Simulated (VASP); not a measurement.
# LaS2 under strain, part 2 of 5

How does the pressure of LaS2 answer to a change of volume? The bands are shown for each cell. All runs use r2SCAN. Left out of this account: 1 further run (fields: a reference on another mesh). The start is a computed cell from the Materials Project.

VASP 6.6.1; r2SCAN; plane waves and PAW (La, S).

Still holding for the runs below: Spin-orbit coupling is off here; with elements this heavy it splits and shifts levels by tenths of an eV or more.

So far, pressure (GPa): step 2 (bands, cell as listed) 0.0577.

## Step 3: Bands, volume times 1.04

The cell is expanded evenly, with fractional positions held.

File INCAR:

```
SYSTEM = LaS2
PREC = Accurate
ENCUT = 400
EDIFF = 1E-06
NELM = 100
ISMEAR = -1
SIGMA = 0.05
LREAL = .FALSE.
ALGO = Normal
METAGGA = R2SCAN
LASPH = .TRUE.
NBANDS = 39
LORBIT = 11
LWAVE = .FALSE.
LCHARG = .FALSE.
KPAR = 4
```

File POSCAR:

```
LaS2
1.0
    4.0995904615      0.0000000000      0.0000000000
    0.0000000000      4.0995904615      0.0000000000
    0.0000000000      0.0000000000      8.4271336836
La S
2 4
Direct
    0.0000000000      0.5000000000      0.7242330000
    0.5000000000      0.0000000000      0.2757670000
    0.0000000000      0.5000000000      0.3639720000
    0.5000000000      0.0000000000      0.6360280000
    0.0000000000      0.0000000000      0.0000000000
    0.5000000000      0.5000000000      0.0000000000
```

File KPOINTS:

```
Automatic mesh
0
Gamma
8 8 4
0 0 0
```

File KPOINTS_OPT:

```
Line mode
16
Line-mode
Reciprocal
  0.00000000   0.00000000   0.00000000 GAMMA
  0.00000000   0.50000000   0.00000000 X

  0.00000000   0.50000000   0.00000000 X
  0.50000000   0.50000000   0.00000000 M

  0.50000000   0.50000000   0.00000000 M
  0.00000000   0.00000000   0.00000000 GAMMA

  0.00000000   0.00000000   0.00000000 GAMMA
  0.00000000   0.00000000   0.50000000 Z

  0.00000000   0.00000000   0.50000000 Z
  0.00000000   0.50000000   0.50000000 R

  0.00000000   0.50000000   0.50000000 R
  0.50000000   0.50000000   0.50000000 A

  0.50000000   0.50000000   0.50000000 A
  0.00000000   0.00000000   0.50000000 Z

  0.00000000   0.50000000   0.00000000 X
  0.00000000   0.50000000   0.50000000 R

  0.50000000   0.50000000   0.00000000 M
  0.50000000   0.50000000   0.50000000 A
```

The projector-augmented-wave data sets are La and S (PBE family, release 64).

Launch:

```sh
> mpirun -np 4 vasp_std
```

The log of the run:

```text
[banner, memory and clock lines left out]
running    4 mpi-ranks, on    1 nodes
 distrk:  each k-point on    1 cores,    4 groups
 distr:  one band on    1 cores,    1 groups

 POSCAR found type information on POSCAR LaS
 POSCAR found :  2 types and       6 ions
 [... a notice as in an earlier step ...]

 LDA part: xc-table for (None), standard interpolation
 POSCAR, INCAR and KPOINTS ok, starting setup
 FFT: planning ... GRIDC
 FFT: planning ... GRID_SOFT
 FFT: planning ... GRID
 WAVECAR not read
 entering main loop
       N       E                     dE             d eps       ncg     rms          rms(c)
DAV:   1     0.378485456563E+03    0.37849E+03   -0.14242E+04  3510   0.126E+03
DAV:   2    -0.223952877669E+02   -0.40088E+03   -0.35407E+03  3952   0.271E+02
DAV:   3    -0.106854154070E+03   -0.84459E+02   -0.77270E+02  4762   0.135E+02
DAV:   4    -0.115015495557E+03   -0.81613E+01   -0.80251E+01  6648   0.426E+01
DAV:   5    -0.115507255902E+03   -0.49176E+00   -0.49069E+00  6380   0.957E+00    0.980E+00
DAV:   6    -0.103640008620E+03    0.11867E+02   -0.32453E+00  5806   0.938E+00    0.704E+00
DAV:   7    -0.103787491419E+03   -0.14748E+00   -0.29452E+00  6132   0.648E+00    0.286E+00
DAV:   8    -0.103703228026E+03    0.84263E-01   -0.52490E-01  6039   0.376E+00    0.209E+00
DAV:   9    -0.103715642461E+03   -0.12414E-01   -0.61427E-02  6148   0.114E+00    0.406E-01
DAV:  10    -0.103715004013E+03    0.63845E-03   -0.66897E-03  6540   0.353E-01    0.202E-01
DAV:  11    -0.103715670018E+03   -0.66601E-03   -0.25727E-03  6524   0.206E-01    0.690E-02
DAV:  12    -0.103715752273E+03   -0.82255E-04   -0.36319E-04  7012   0.804E-02    0.532E-02
DAV:  13    -0.103715790559E+03   -0.38285E-04   -0.26968E-04  6180   0.646E-02    0.250E-02
DAV:  14    -0.103715939902E+03   -0.14934E-03   -0.75647E-05  6302   0.711E-02    0.121E-02
DAV:  15    -0.103727438073E+03   -0.11498E-01   -0.10427E-01  5644   0.176E+00    0.291E-01
DAV:  16    -0.103716049680E+03    0.11388E-01   -0.62061E-02  6236   0.154E+00    0.113E-01
DAV:  17    -0.103715925673E+03    0.12401E-03   -0.59141E-03  7012   0.248E-01    0.453E-02
DAV:  18    -0.103715780047E+03    0.14563E-03   -0.11133E-03  7020   0.147E-01    0.191E-02
DAV:  19    -0.103715771730E+03    0.83168E-05   -0.13310E-04  7012   0.376E-02    0.143E-02
DAV:  20    -0.103715772012E+03   -0.28189E-06   -0.71390E-06  5076   0.107E-02
   1 F= -.10371577E+03 E0= -.10371129E+03  d E =-.897149E-02
 Start KPOINTS_OPT (optional k-point list driver)
k-point batch [1-45\144]
       N       E                     dE             ncg
DAV:   1     0.137939528526E+05   -0.25078E+05     3518
DAV:   2    -0.446675537358E+04   -0.18261E+05     4017
DAV:   3    -0.814029332296E+04   -0.36735E+04     4571
DAV:   4    -0.847925380060E+04   -0.33896E+03     6586
DAV:   5    -0.849813526820E+04   -0.18881E+02     6484
DAV:   6    -0.850042716091E+04   -0.22919E+01     6684
DAV:   7    -0.850052932083E+04   -0.10216E+00     6588
DAV:   8    -0.850053773336E+04   -0.84125E-02     6644
DAV:   9    -0.850053818920E+04   -0.45585E-03     6460
DAV:  10    -0.850053822896E+04   -0.39756E-04     5572
DAV:  11    -0.850053823113E+04   -0.21740E-05     4076
DAV:  12    -0.850053823145E+04   -0.31790E-06     3532
[...]
k-point batch [136-144\144]
       N       E                     dE             ncg
DAV:   1     0.378801624108E+05   -0.99971E+04      702
DAV:   2     0.343382866487E+05   -0.35419E+04      810
DAV:   3     0.336466611541E+05   -0.69163E+03      966
DAV:   4     0.335733568070E+05   -0.73304E+02     1308
DAV:   5     0.335696172232E+05   -0.37396E+01     1292
DAV:   6     0.335692397544E+05   -0.37747E+00     1310
DAV:   7     0.335692223420E+05   -0.17412E-01     1308
DAV:   8     0.335692208219E+05   -0.15201E-02     1324
DAV:   9     0.335692207433E+05   -0.78586E-04     1228
DAV:  10     0.335692207363E+05   -0.70475E-05     1180
DAV:  11     0.335692207359E+05   -0.36997E-06      900
```

Elapsed: 4.8 min, on 4 MPI ranks of Intel Xeon 6975P-C (Granite Rapids), shared host; peak memory 1.5 GiB.

From OUTCAR (step 3):

```text
  LATTYP: Found a simple tetragonal cell.
 ALAT       =     4.0995904615
 C/A-ratio  =     2.0556037884

 Found     45 irreducible k-points:

   dimension x,y,z NGX =    28 NGY =   28 NGZ =   56
   dimension x,y,z NGXF=    56 NGYF=   56 NGZF=  112

   ENCUT  =  400.0 eV  29.40 Ry    5.42 a.u.   6.69  6.69 13.74*2*pi/ulx,y,z

   NELECT =      46.0000    total number of electrons

 E-fermi :   6.5751

 k-point     1 :       0.0000    0.0000    0.0000
  band No.  band energies     occupation
    ...
     18       4.3707      2.00000
     19       4.3707      2.00000
     20       5.1939      2.00000
     21       5.1939      2.00000
     22       5.9810      1.99999
     23       7.2175      0.00001
     24       7.3790      0.00000
     25       7.3790      0.00000
     26       8.7629      0.00000
     27       9.2803      0.00000
    ...

 k-point     2 :       0.1250    0.0000    0.0000
  band No.  band energies     occupation
    ...
     18       4.2547      2.00000
     19       4.2568      2.00000
     20       4.9396      2.00000
     21       4.9436      2.00000
     22       5.9285      2.00000
     23       7.0047      0.00037
     24       7.0570      0.00013
     25       7.5746      0.00000
     26       8.7883      0.00000
     27       9.2497      0.00000
    ...

  Total       -2.6911164     -2.6911164     -2.6019683      0.0000000     -0.0000000      0.0000000
  in kB      -30.4426341    -30.4426341    -29.4341669      0.0000000     -0.0000000      0.0000000
  external PRESSURE =     -30.1064783 kB  Pullay stress =       0.0000000 kB

  energy-cutoff  :      400.00
  volume of cell :      141.63
      direct lattice vectors                 reciprocal lattice vectors
     4.099590462  0.000000000  0.000000000     0.243926804  0.000000000  0.000000000
     0.000000000  4.099590462  0.000000000     0.000000000  0.243926804  0.000000000
     0.000000000  0.000000000  8.427133684     0.000000000  0.000000000  0.118664310

 POSITION                                       TOTAL-FORCE (eV/Angst)
 -----------------------------------------------------------------------------------
      0.00000      2.04980      6.10321         0.000000      0.000000      0.041280
      2.04980      0.00000      2.32393        -0.000000      0.000000     -0.041280
      0.00000      2.04980      3.06724        -0.000000      0.000000      0.057108
      2.04980      0.00000      5.35989        -0.000000      0.000000     -0.057108
      0.00000      0.00000      0.00000        -0.000000      0.000000      0.000000
      2.04980      2.04980      0.00000        -0.000000     -0.000000      0.000000
 -----------------------------------------------------------------------------------
    total drift:                               -0.000000      0.000000     -0.000000

  FREE ENERGIE OF THE ION-ELECTRON SYSTEM (eV)
  ---------------------------------------------------
  free  energy   TOTEN  =      -103.7157720124 eV

  energy  without entropy=     -103.7068005273  energy(sigma->0) =     -103.71128627

 total charge
# of ion       s       p       d       f       tot
--------------------------------------------------
    1        1.982   5.702   0.541   0.154   8.379
    2        1.982   5.702   0.541   0.154   8.379
    3        1.313   2.467   0.000   0.000   3.780
    4        1.313   2.467   0.000   0.000   3.780
    5        1.370   2.248   0.000   0.000   3.619
    6        1.370   2.248   0.000   0.000   3.619
--------------------------------------------------
tot          9.331  20.835   1.082   0.308  31.556

[... 4 parts as in an earlier step ...]

[... 6 further parts left out ...]
```

Numbers from this step:

```
SCF cycles              : 20
free energy (TOTEN)     : -103.7158 eV
energy at zero smearing : -103.7113 eV
Fermi energy            : 6.575 eV
pressure                : -3.011 GPa
```

The electronic bands at the labelled points (eV, zero at the Fermi level; # counts the bands kept):

```csv
point,#7,#8,#9,#10,#11,#12,#13,#14
Γ,-2.20,-1.38,-1.38,-0.59,0.64,0.80,0.80,2.19
0.53 of the way,-2.48,-2.22,-1.98,-0.90,-0.56,-0.42,1.95,2.39
X,-2.28,-2.28,-2.15,-2.15,-1.75,-1.75,2.71,2.71
0.53 of the way,-2.24,-2.24,-1.77,-1.77,0.50,0.50,2.61,2.61
M,-2.37,-2.37,-1.66,-1.66,1.69,1.69,2.63,2.63
0.53 of the way,-2.46,-2.39,-1.82,-1.59,-1.12,1.19,2.30,2.63
Γ,-2.20,-1.38,-1.38,-0.59,0.64,0.80,0.80,2.19
0.47 of the way,-2.23,-1.36,-1.36,-0.98,0.81,0.81,0.81,1.96
Z,-2.26,-1.58,-1.33,-1.33,0.82,0.82,1.19,1.52
0.47 of the way,-2.43,-1.99,-1.91,-1.43,-0.27,-0.09,1.94,2.06
R,-2.27,-2.27,-2.15,-2.15,-1.27,-1.27,2.71,2.71
0.53 of the way,-2.12,-2.12,-1.75,-1.75,0.50,0.50,2.68,2.68
A,-1.96,-1.96,-1.65,-1.65,1.69,1.69,2.71,2.71
0.53 of the way,-2.56,-2.02,-2.01,-1.54,-1.46,1.17,2.43,2.54
Z,-2.26,-1.58,-1.33,-1.33,0.82,0.82,1.19,1.52
jump to X,-2.28,-2.28,-2.15,-2.15,-1.75,-1.75,2.71,2.71
0.53 of the way,-2.23,-2.23,-2.21,-2.21,-1.44,-1.44,2.71,2.71
R,-2.27,-2.27,-2.15,-2.15,-1.27,-1.27,2.71,2.71
jump to M,-2.37,-2.37,-1.66,-1.66,1.69,1.69,2.63,2.63
0.53 of the way,-2.15,-2.15,-1.65,-1.65,1.69,1.69,2.67,2.67
A,-1.96,-1.96,-1.65,-1.65,1.69,1.69,2.71,2.71
```

Of the projections kept (La, S), the largest for each band there; the rest of the weight can lie on other orbitals:

```csv
point,#7,#8,#9,#10,#11,#12,#13,#14
Γ,S 0.83,S 0.84,S 0.84,S 0.94,La 0.96,S 0.90,S 0.90,La 0.89
X,S 0.88,S 0.88,S 0.92,S 0.92,S 0.86,S 0.86,La 0.99,La 0.99
M,S 0.82,S 0.82,S 0.83,S 0.83,S 0.86,S 0.86,La 0.98,La 0.98
Γ,S 0.83,S 0.84,S 0.84,S 0.94,La 0.96,S 0.90,S 0.90,La 0.89
Z,S 0.82,S 0.91,S 0.85,S 0.85,S 0.90,S 0.90,La 0.96,La 0.83
R,S 0.85,S 0.85,S 0.88,S 0.88,S 0.89,S 0.89,La 1.00,La 1.00
```

Force by atom:

```csv
atom,x (eV/Å),y (eV/Å),z (eV/Å),size
La1,0.0000,0.0000,0.0413,0.0413
La2,0.0000,0.0000,-0.0413,0.0413
S3,0.0000,0.0000,0.0571,0.0571
S4,0.0000,0.0000,-0.0571,0.0571
S5,0.0000,0.0000,0.0000,0.0000
S6,0.0000,0.0000,0.0000,0.0000
```

 The pressure is -3.01 GPa.

For the pressure, step 2 gave 0.0577 GPa; this run, with cell volume +4.0 %, gives -3.01 GPa.

(Continued in part 3 of 5.)

[Lines on the potential files, build, host, timing and source positions are cut from VASP's logs without a mark.]

[Logs are printed without paths, hosts, clocks, repeated set-up lines and the standing remarks that a program may print on its own settings, such as how far it seeks lower states.]

[Hosts, paths, dates, database ids (printed as entryN), source tags and the programs' standing remarks are cut or masked in the printed files.]

[A measured line is paired with the nearest computed mode of its activity, which favours agreement.]

[In band tables of VASP the shares of atoms and orbitals are scaled to a sum of 1 inside the atoms' spheres.]
